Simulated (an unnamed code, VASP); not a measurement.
## Cross-check of CdHg between VASP and the unnamed code

Aim: how closely do two programs agree when they are given the same cell, functional and k mesh? The cell is invented: As first built, before any earlier steps moved the atoms: it takes the Hg structure with some of its atoms replaced by other elements, volume scaled by an estimate. It may not be a known or stable phase. The cell comes out of the VASP series on this material, whose earlier steps may have relaxed, scaled or displaced it; both programs get it as it stands.

Program: the unnamed code. Level of theory: plane waves, with VASP 6.6.1 beside it; band structure at PBE with D3(BJ) and band structure at PBE with D3(BJ), spin-orbit coupling. Results are calculated unless marked as measured.

## Step 1: Set-up

The structure is trigonal, space group R-3m (No. 166). Conventional cell: a = 3.384 Å, b = 3.384 Å, c = 13.730 Å, α = 90.00°, β = 90.00°, γ = 120.00°. Nearest to Hg lie 6 Cd at 3.01 Å. Nearest to Cd lie 6 Hg at 3.01 Å. As first built, before any earlier steps moved the atoms: sites of the Hg structure (space group 225) filled with other elements, volume scaled by an estimate. Farther neighbours are not listed.

Structure file:

```cif
data_structure
_symmetry_space_group_name_H-M 'P 1'
_symmetry_Int_Tables_number 1
_cell_length_a 4.9762
_cell_length_b 4.9762
_cell_length_c 4.9762
_cell_angle_alpha 39.751
_cell_angle_beta 39.751
_cell_angle_gamma 39.751
_cell_volume 45.38
loop_
_atom_site_label
_atom_site_type_symbol
_atom_site_fract_x
_atom_site_fract_y
_atom_site_fract_z
_atom_site_occupancy
Hg1 Hg 0.00000 0.00000 0.00000 1
Cd2 Cd 0.50000 0.50000 0.50000 1
```

## Step 2: VASP: band structure, PBE with D3(BJ)

Levels along a path test the potential and the projectors away from the mesh points.

Lines of VASP's logs that name or quote its potential files are left out.

Contents of INCAR:

```
SYSTEM = CdHg
PREC = Accurate
ENCUT = 400
EDIFF = 1E-06
NELM = 100
ISMEAR = 1
SIGMA = 0.2
LREAL = .FALSE.
ALGO = Normal
GGA = PE
IVDW = 12
NBANDS = 24
LORBIT = 11
LWAVE = .FALSE.
LCHARG = .FALSE.
```

Contents of POSCAR:

```
CdHg
1.0
    1.6918215159      0.9767734749      4.5767324631
   -1.6918215159      0.9767734749      4.5767324631
    0.0000000000     -1.9535469497      4.5767324631
Hg Cd
1 1
Direct
    0.0000000000      0.0000000000      0.0000000000
    0.5000000000      0.5000000000      0.5000000000
```

Contents of KPOINTS:

```
Automatic mesh
0
Gamma
9 9 9
0 0 0
```

Contents of KPOINTS_OPT:

```
Line mode
16
Line-mode
Reciprocal
  0.00000000   0.00000000   0.00000000 GAMMA
  0.50000000   0.00000000   0.00000000 L

  0.50000000   0.00000000   0.00000000 L
  0.50000000   0.19703252  -0.19703252 B1

  0.80296748   0.50000000   0.19703252 B
  0.50000000   0.50000000   0.50000000 Z

  0.50000000   0.50000000   0.50000000 Z
  0.00000000   0.00000000   0.00000000 GAMMA

  0.00000000   0.00000000   0.00000000 GAMMA
  0.34851626   0.00000000  -0.34851626 X

  0.65148374   0.34851626   0.00000000 Q
  0.50000000   0.50000000   0.00000000 F

  0.50000000   0.50000000   0.00000000 F
  0.65148374   0.65148374   0.19703252 P1

  0.65148374   0.65148374   0.19703252 P1
  0.50000000   0.50000000   0.50000000 Z

  0.50000000   0.00000000   0.00000000 L
  0.80296748   0.34851626   0.34851626 P
```

The projector-augmented-wave data sets are Hg and Cd (PBE family, release 64).

Started as:

```sh
> mpirun -np 1 vasp_std
```

Numbers of over 12 decimals in the logs are rounded to 6 here.

The program printed:

```text
[banner, memory and clock lines left out]
running    1 mpi-ranks, on    1 nodes
 distrk:  each k-point on    1 cores,    1 groups
 distr:  one band on    1 cores,    1 groups

 POSCAR found type information on POSCAR HgCd
 POSCAR found :  2 types and       2 ions
 LDA part: xc-table for (Slater+PW92), standard interpolation
 POSCAR, INCAR and KPOINTS ok, starting setup
 FFT: planning ... GRIDC
 FFT: planning ... GRID_SOFT
 FFT: planning ... GRID
 WAVECAR not read
 entering main loop
       N       E                     dE             d eps       ncg     rms          rms(c)
DAV:   1     0.162134205677E+03    0.16213E+03   -0.10697E+04  4264   0.801E+02
DAV:   2     0.304769376974E+01   -0.15909E+03   -0.15049E+03  4800   0.251E+02
DAV:   3    -0.956401777549E+00   -0.40041E+01   -0.39979E+01  4832   0.442E+01
DAV:   4    -0.962091488127E+00   -0.56897E-02   -0.56896E-02  4720   0.173E+00
DAV:   5    -0.962107130018E+00   -0.15642E-04   -0.15642E-04  4984   0.830E-02    0.504E+00
DAV:   6    -0.876008587643E+00    0.86099E-01   -0.15558E-01  4936   0.402E+00    0.383E+00
DAV:   7    -0.870225845643E+00    0.57827E-02   -0.24069E-02  4968   0.131E+00    0.164E+00
DAV:   8    -0.870273750763E+00   -0.47905E-04   -0.38522E-03  4496   0.583E-01    0.109E-01
DAV:   9    -0.870300033860E+00   -0.26283E-04   -0.30493E-05  4864   0.486E-02    0.435E-02
DAV:  10    -0.870342858824E+00   -0.42825E-04   -0.41345E-05  4600   0.432E-02    0.743E-03
DAV:  11    -0.870342560546E+00    0.29828E-06   -0.52507E-07  3384   0.591E-03
   1 F= -.17541665E+01 E0= -.17538415E+01  d E =-.975224E-03
 Start KPOINTS_OPT (optional k-point list driver)
k-point batch [1-85\144]
       N       E                     dE             ncg
DAV:   1     0.527082209741E+04   -0.36631E+05     4208
DAV:   2    -0.864120914945E+04   -0.13912E+05     4608
DAV:   3    -0.898807067129E+04   -0.34686E+03     4976
DAV:   4    -0.898861035155E+04   -0.53968E+00     4552
DAV:   5    -0.898861187328E+04   -0.15217E-02     5016
DAV:   6    -0.898861188024E+04   -0.69594E-05     3672
DAV:   7    -0.898861188067E+04   -0.43015E-06     3648
k-point batch [86-144\144]
       N       E                     dE             ncg
DAV:   1     0.150109616050E+05   -0.39752E+05     2920
DAV:   2     0.561863984124E+04   -0.93923E+04     3312
DAV:   3     0.536944260438E+04   -0.24920E+03     3336
DAV:   4     0.536907835379E+04   -0.36425E+00     3456
DAV:   5     0.536907731597E+04   -0.10378E-02     3408
DAV:   6     0.536907731124E+04   -0.47274E-05     2584
DAV:   7     0.536907731088E+04   -0.35972E-06     2416
```

Hardware: 1 MPI rank of AMD EPYC 9R14 (Zen 4), shared host.

From OUTCAR (step 2):

```text
ion  position               nearest neighbor table
   1  0.000  0.000  0.000-   2 3.01   2 3.01   2 3.01   2 3.01   2 3.01   2 3.01
   2  0.500  0.500  0.500-   1 3.01   1 3.01   1 3.01   1 3.01   1 3.01   1 3.01

  LATTYP: Found a trigonal (rhomboedric) cell.
 ALAT       =     4.9762261305
 COS(alpha) =     0.7688260634

 Subroutine GETGRP returns: Found 12 space group operations
 (whereof 12 operations were pure point group operations)

The static configuration has the point symmetry D_3d.

 Found     85 irreducible k-points:

   k-points           NKPTS =     85   k-points in BZ     NKDIM =     85   number of bands    NBANDS=     24

   dimension x,y,z NGX =    32 NGY =   32 NGZ =   32
   dimension x,y,z NGXF=    64 NGYF=   64 NGZF=   64

   ENCUT  =  400.0 eV  29.40 Ry    5.42 a.u.   8.11  8.11  8.11*2*pi/ulx,y,z

   NELECT =      24.0000    total number of electrons

 k-points in reciprocal lattice and weights: Automatic mesh
   0.00000000  0.00000000  0.00000000       0.001
   0.11111111 -0.00000000  0.00000000       0.008
   0.22222222  0.00000000  0.00000000       0.008
   0.33333333  0.00000000 -0.00000000       0.008
   0.44444444  0.00000000  0.00000000       0.008
   0.11111111  0.11111111  0.00000000       0.008
   0.22222222  0.11111111  0.00000000       0.016
   0.33333333  0.11111111 -0.00000000       0.016
   0.44444444  0.11111111 -0.00000000       0.016
[...]
0.44444444  0.44444444  0.44444444       0.003
  -0.44444444  0.44444444  0.44444444       0.008

 average (electrostatic) potential at core
       1 -40.8615       2 -39.2485

 E-fermi :   2.7857

 k-point     1 :       0.0000    0.0000    0.0000
  band No.  band energies     occupation
    ...
      8      -4.1632      2.00000
      9      -4.1632      2.00000
     10      -3.6868      2.00000
     11      -3.6868      2.00000
     12       2.0230      2.00000
     13       3.8244     -0.00000
     14      12.7125      0.00000
     15      12.7125      0.00000
     16      14.2044      0.00000
     17      15.3811      0.00000
    ...

 k-point     2 :       0.1111   -0.0000    0.0000
  band No.  band energies     occupation
    ...
      8      -4.1984      2.00000
      9      -4.0977      2.00000
     10      -3.8381      2.00000
     11      -3.7318      2.00000
     12       2.2201      2.00047
     13       4.1723     -0.00000
     14      10.7166      0.00000
     15      12.2767      0.00000
     16      13.8818      0.00000
     17      14.0308      0.00000
    ...

 k-point     3 :       0.2222    0.0000    0.0000
  band No.  band energies     occupation
    ...
      8      -4.1639      2.00000
      9      -4.0564      2.00000
     10      -3.9319      2.00000
     11      -3.8419      2.00000
     12       2.6280      1.97413
     13       5.2694     -0.00000
     14       7.4715      0.00000
     15      11.2959      0.00000
     16      11.4619      0.00000
     17      13.4456      0.00000
    ...

 Edisp (eV)   -0.88382

  Total       0.00814     0.00814     0.02390     0.00000     0.00000     0.00000
  in kB       0.28735     0.28735     0.84396     0.00000     0.00000     0.00000
  external pressure =        0.47 kB  Pullay stress =        0.00 kB

  energy-cutoff  :      400.00
  volume of cell :       45.38
      direct lattice vectors                 reciprocal lattice vectors
     1.691821516  0.976773475  4.576732463     0.295539450  0.170629804  0.072832165
    -1.691821516  0.976773475  4.576732463    -0.295539450  0.170629804  0.072832165
     0.000000000 -1.953546950  4.576732463     0.000000000 -0.341259608  0.072832165

 POSITION                                       TOTAL-FORCE (eV/Angst)
 -----------------------------------------------------------------------------------
      0.00000      0.00000      0.00000        -0.000000     -0.000000      0.000000
      0.00000      0.00000      6.86510         0.000000      0.000000     -0.000000
 -----------------------------------------------------------------------------------
    total drift:                               -0.000000      0.000000     -0.000000

  FREE ENERGIE OF THE ION-ELECTRON SYSTEM (eV)
  ---------------------------------------------------
  free  energy   TOTEN  =        -1.7541665290 eV

  energy  without entropy=       -1.7531913053  energy(sigma->0) =       -1.75384145

 total charge
# of ion       s       p       d       tot
------------------------------------------
    1        0.877   0.323   9.298  10.498
    2        0.538   0.248   9.504  10.290
--------------------------------------------------
tot          1.415   0.571  18.802  20.788

[... 3 further parts left out ...]
```

Spin-orbit coupling is off here; with elements this heavy it splits and shifts levels by tenths of an eV or more. Dispersion corrections of this kind ignore metallic screening and tend to overbind metals.

## Step 3: unnamed code: band structure, PBE with D3(BJ)

The unnamed code runs on its default PAW (the set named soft_2) files.

The same cell, functional, mesh and smearing now go to the unnamed code, which takes its cutoff from its data sets.

Contents of input.yaml:

```yaml
crystal:
  lattice:
    - [1.6918215159, 0.9767734749, 4.5767324631]
    - [-1.6918215159, 0.9767734749, 4.5767324631]
    - [0.0, -1.9535469497, 4.5767324631]
  atoms:
    - { symbol: Hg, position: [0.0, 0.0, 0.0] }
    - { symbol: Cd, position: [0.5, 0.5, 0.5] }
hamiltonian:
  xc: pbe
  pseudopotentials: { kind: paw }
  dispersion: d3bj
kpoints:
  mp_grid: { grid: [9, 9, 9] }
  band_path:
    path:
      - [0.0, 0.0, 0.0]
      - [0.13333, 0.0, 0.0]
      - [0.3, 0.0, 0.0]
      - [0.46667, 0.0, 0.0]
      - [0.5, 0.03941, -0.03941]
      - [0.5, 0.10508, -0.10508]
      - [0.5, 0.17076, -0.17076]
      - [0.76257, 0.5, 0.23743]
      - [0.66158, 0.5, 0.33842]
      - [0.56059, 0.5, 0.43941]
      - [0.46667, 0.46667, 0.46667]
      - [0.3, 0.3, 0.3]
      - [0.13333, 0.13333, 0.13333]
      - [0.0, 0.0, 0.0]
      - [0.11617, 0.0, -0.11617]
      - [0.20911, 0.0, -0.20911]
      - [0.32528, 0.0, -0.32528]
      - [0.62119, 0.37881, 0.0]
      - [0.57069, 0.42931, 0.0]
      - [0.5202, 0.4798, 0.0]
      - [0.5202, 0.5202, 0.02627]
      - [0.57069, 0.57069, 0.09195]
      - [0.62119, 0.62119, 0.15763]
      - [0.64138, 0.64138, 0.21723]
      - [0.59089, 0.59089, 0.31822]
      - [0.5404, 0.5404, 0.41921]
      - [0.5, 0.0, 0.0]
      - [0.60099, 0.11617, 0.11617]
      - [0.70198, 0.23234, 0.23234]
      - [0.80297, 0.34852, 0.34852]
    npoints: 1
scf:
  occupations: { method: methfessel_paxton, width: 0.2 }
  n_extra_bands: 7
output:
  forces: true
  stress: true
  eigenvalues: true
  write_density: true
  write_potential: true
  elf: true
  volumetric_format: npy
```

Started as:

```sh
> dft run input.yaml --threads 2 --pin off --max-ram 4608MiB --backend cpu --events-out ev --progress --plain --runs-dir out
```

The program printed:

```text
basis.fft_grid_basis auto: the FFT boxes are laid along the combinations [[1, -1, 0], [0, 1, 0], [0, -1, 1]] of the cell's own vectors, 3.384, 4.976 and 3.384 Å long. The dense box has 24×36×24 points. Along the cell's own vectors, as sized, it would have 36×36×36, 2.25 times as many. Of the 12 symmetry operations that the crystal satisfies within crystal.symmetry.tolerance (time reversal apart; of a slab, those that [...]
scf.n_extra_bands = 7 over 20 filled bands (N_el = 40.0): the run solves 27 bands
Engine: dft, aarch64-unknown-linux-gnu
Pseudopotentials: kind: paw
Pseudopotential: Hg, paw, valence charge 20, recommended cutoff 420 eV (normal), Hg.paw
Pseudopotential: Cd, paw, valence charge 20, recommended cutoff 420 eV (normal), Cd.paw
Functional definition: PBE
  parameter kappa = 0.804
  parameter beta = 0.066725
  exchange = pbe_x(kappa = kappa, mu = beta*pi^2/3)
  correlation = pbe_c(beta = beta)
Crystal: 2 atoms, lattice volume = 45.379 Å³
Basis set: ecut = 420 eV, 897 PW (Γ), FFT grids on a1−a2, a2, −a2+a3, exchange–correlation on 48×72×48 points (8 copies of the dense FFT grid, shifted against one another)
Bands: 27, of which v1, the nominal top of the filled ones, is band 20 counted from 1 (19 counted from 0)
Symmetry: 12 space group operations
Space group: R-3m (ITA 166), of the structure as read, at distance tolerance 3.6e-5 Å
k-points: 85 of 729
Non-local potential: Hg, projectors of the file, l = 0: 3, l = 1: 2, l = 2: 2, l = 3: 1
Non-local potential: Cd, projectors of the file, l = 0: 3, l = 1: 2, l = 2: 2, l = 3: 1
PAW form: soft (Blöchl's): semilocal exchange-correlation on the pseudo side does not see the compensation charge
PAW one-centre angular grid: Hg, 590 points (default); XC on 64 Gauss nodes
PAW one-centre angular grid: Cd, 590 points (default); XC on 64 Gauss nodes
Initial density: superposition of atomic densities (neutral atoms: chi_scale 0, normalization atom), corrected by the library's trained network
Initial wavefunctions: pseudopotential atomic-orbital guess
Functional: x = pbe(κ = 0.804, μ = 0.219515), c = pbe(β = 0.066725)
SCF iter   1: F=—  HF=-22068.749421 eV  |F-HF|=—  |Δ(HF+E_count)|=         —  Δρ=1.35e-3  dr2=1.18e-3  ethr=1.77e-3  ⟨swp⟩=5.3  Hψ=9180  notcnv=0  defer=7
preconditioner: auto → Kerker (q_TF=auto, 2.672 Å⁻¹)  [metal: Δε(μ)=0.054 eV  Ē_g=14.898 eV  σ=0.200 eV  W_gap=0.22  n_scr=14 (ndim 8)  ℏωp=27.0 eV  f_vac=0.000  D(μ)=0.73/eV (n_scr^D=2)]
SCF iter   2: F=—  HF=-22068.750036 eV  |F-HF|=—  |Δ(HF+E_count)|=   6.15e-4  S|Δr|=    0.00e0  Δρ=8.43e-4  dr2=4.57e-4  ethr=2.94e-6  ⟨swp⟩=2.2  Hψ=3922  notcnv=0  defer=7
SCF iter   3: F=—  HF=-22068.749959 eV  |F-HF|=—  |Δ(HF+E_count)|=   7.71e-5  S|Δr|=    0.00e0  Δρ=2.30e-4  dr2=3.72e-5  ethr=1.14e-6  ⟨swp⟩=2.5  Hψ=3003  notcnv=0  defer=7
SCF iter   4: F=—  HF=-22068.749956 eV  |F-HF|=—  |Δ(HF+E_count)|=   2.73e-6  S|Δr|=    0.00e0  Δρ=7.60e-5  dr2=4.19e-6  ethr=9.29e-8  ⟨swp⟩=2.0  Hψ=3099  notcnv=0  defer=7
SCF iter   5: F=—  HF=-22068.749956 eV  |F-HF|=—  |Δ(HF+E_count)|=   5.13e-7  S|Δr|=    0.00e0  Δρ=2.26e-5  dr2=5.43e-7  ethr=1.05e-8  ⟨swp⟩=2.4  Hψ=3304  notcnv=0  defer=7
SCF iter   6: F=-22068.749956 eV  HF=-22068.749956 eV  |F-HF|=2.45e-8  |Δ(HF+E_count)|=   1.51e-7  S|Δr|=    0.00e0  Δρ=7.08e-6  dr2=3.47e-8  ethr=2.50e-10  ⟨swp⟩=11.2  Hψ=15288  notcnv=0
SCF 1 converged in 6 iterations: F = -22068.749956 eV  dr2 = 3.47e-8
  greatest PAW one-centre occupation: 1.000 electrons in one spin orbital (limit 2), on the Hg atom at site 0 (counted from 0), in its partial waves of l = 0
NSCF: frozen V_eff on 30 k-points
SCF converged after 6 iterations
Stability not checked: this state was not tested for a lower state beside it, because cold or Methfessel-Paxton smearing, or corrected tetrahedra, fill the levels in a way that the test cannot read (fill_not_monotonic; see scf.lower_state_search)
Free energy (F): -22068.749956 eV
Harris-Foulkes:  -22068.749956 eV  (|F-HF|=2.45e-8)
Internal energy: -22068.748981 eV  (E = F + TS)
E sigma→0 (E₀):  -22068.749712 eV
Entropy (-TS):   -0.000975 eV (-0.487 meV/atom)
Fermi energy:    14.657224 eV
Step filling:    the computed levels leave a gap of 0.0236 eV = 0.1 smearing widths at the electron count; against every level under it full and every level over it empty, smearing changes F+E_penalty+E_count by -0.422 meV and its σ→0 estimate by -0.178 meV
--- Per-component energies (eV) ---
  E_band       = -784.415200
  E_kinetic    = 1109.707754
  E_local      = -5472.320819  (includes V_loc(G=0)·N_el)
  E_nonlocal   = 103.805027
  E_hartree    = 2470.160041
  E_xc         = -398.295535
  E_vxc        = -485.471659  (∫ρ·V_xc dr)
  E_paw        = -14026.655896  (= ΣΔE_a)
  E_vpaw       = -980.466360  (= ΣTr[D̂ρ^β])
  E_aug_tail   = 0.000943  (compensation charges beyond the density's cutoff)
  E_ewald      = -5854.266434
  E_disp       = -0.884061  (pairwise vdW)
  E_smearing   = -0.000975  (= −TS)
  E_closure    = 0.000000  (closes the sum)
  Σ components = -22068.749956   (vs F -22068.749956, Δ=0.00e0)
--- Forces (eV/Å), atoms counted from 1 ---
  atom   1  Hg    -0.00000000     0.00000000    -0.00000000
  atom   2  Cd     0.00000000     0.00000000    -0.00000000
  max |Σ_I F_I| component: 7.15e-29 eV/Å
--- Stress (GPa, compression-positive) ---
        0.182186      -0.000000       0.000000
       -0.000000       0.182186      -0.000000
        0.000000      -0.000000       0.066860
  P = ⅓ Tr σ = 0.1437 GPa (1.437 kbar)
--- Band table (eV; the first three rows and the last of 85) ---
  k-point 0: bands = [... 16 lower, 7.7086, 8.1900, 8.1900, 13.8905, 15.7101, 24.4425, 24.4425, 25.6663, ... 3 higher]
  k-point 1: bands = [... 16 lower, 7.7740, 8.0383, 8.1445, 14.0908, 16.0516, 22.5179, 24.0423, 25.4598, ... 3 higher]
  k-point 2: bands = [... 16 lower, 7.8170, 7.9403, 8.0327, 14.5000, 17.1373, 19.3253, 23.0992, 23.2683, ... 3 higher]
  k-point 84: bands = [... 16 lower, 7.6584, 7.9129, 8.1020, 8.9883, 22.4175, 23.9965, 24.6470, 25.1430, ... 3 higher]
```

The job ended after 3.4 s (2 threads of Arm Neoverse V2, shared host; peak memory 0.37 GiB; 6.3 s of CPU time).

## Step 4: Differences

Known differences besides the PAW data sets themselves: the data sets hold 40 valence electrons in the unnamed code (default PAW (the set named soft_2) files) and 24 in VASP; the cutoff is 420 eV in the unnamed code and 400 eV in VASP; VASP leaves aspherical gradient terms in its spheres out (LASPH is not set), the unnamed code keeps them. Total energies have different zeros and are not compared.

Both answers:

```csv
quantity,unnamed code,VASP,difference
pressure (GPa),0.14,0.05,+0.10
```

Levels from 3 eV below to 2 eV above the Fermi level differ by 6 meV r.m.s. and 14 meV at most; each VASP level is matched to the nearest of the unnamed code, which flatters the figure a little. The unnamed code's pressure holds a Pulay correction of 0.06 GPa; VASP's holds none.

[end of part 1 of 2]

[Lines on the potential files, build, host, timing and source positions are cut from VASP's logs without a mark.]

[Logs are printed without paths, hosts, clocks, repeated set-up lines and the standing remarks that a program may print on its own settings, such as how far it seeks lower states.]

[Hosts, paths, dates, database ids (printed as entryN), source tags and the programs' standing remarks are cut or masked in the printed files.]
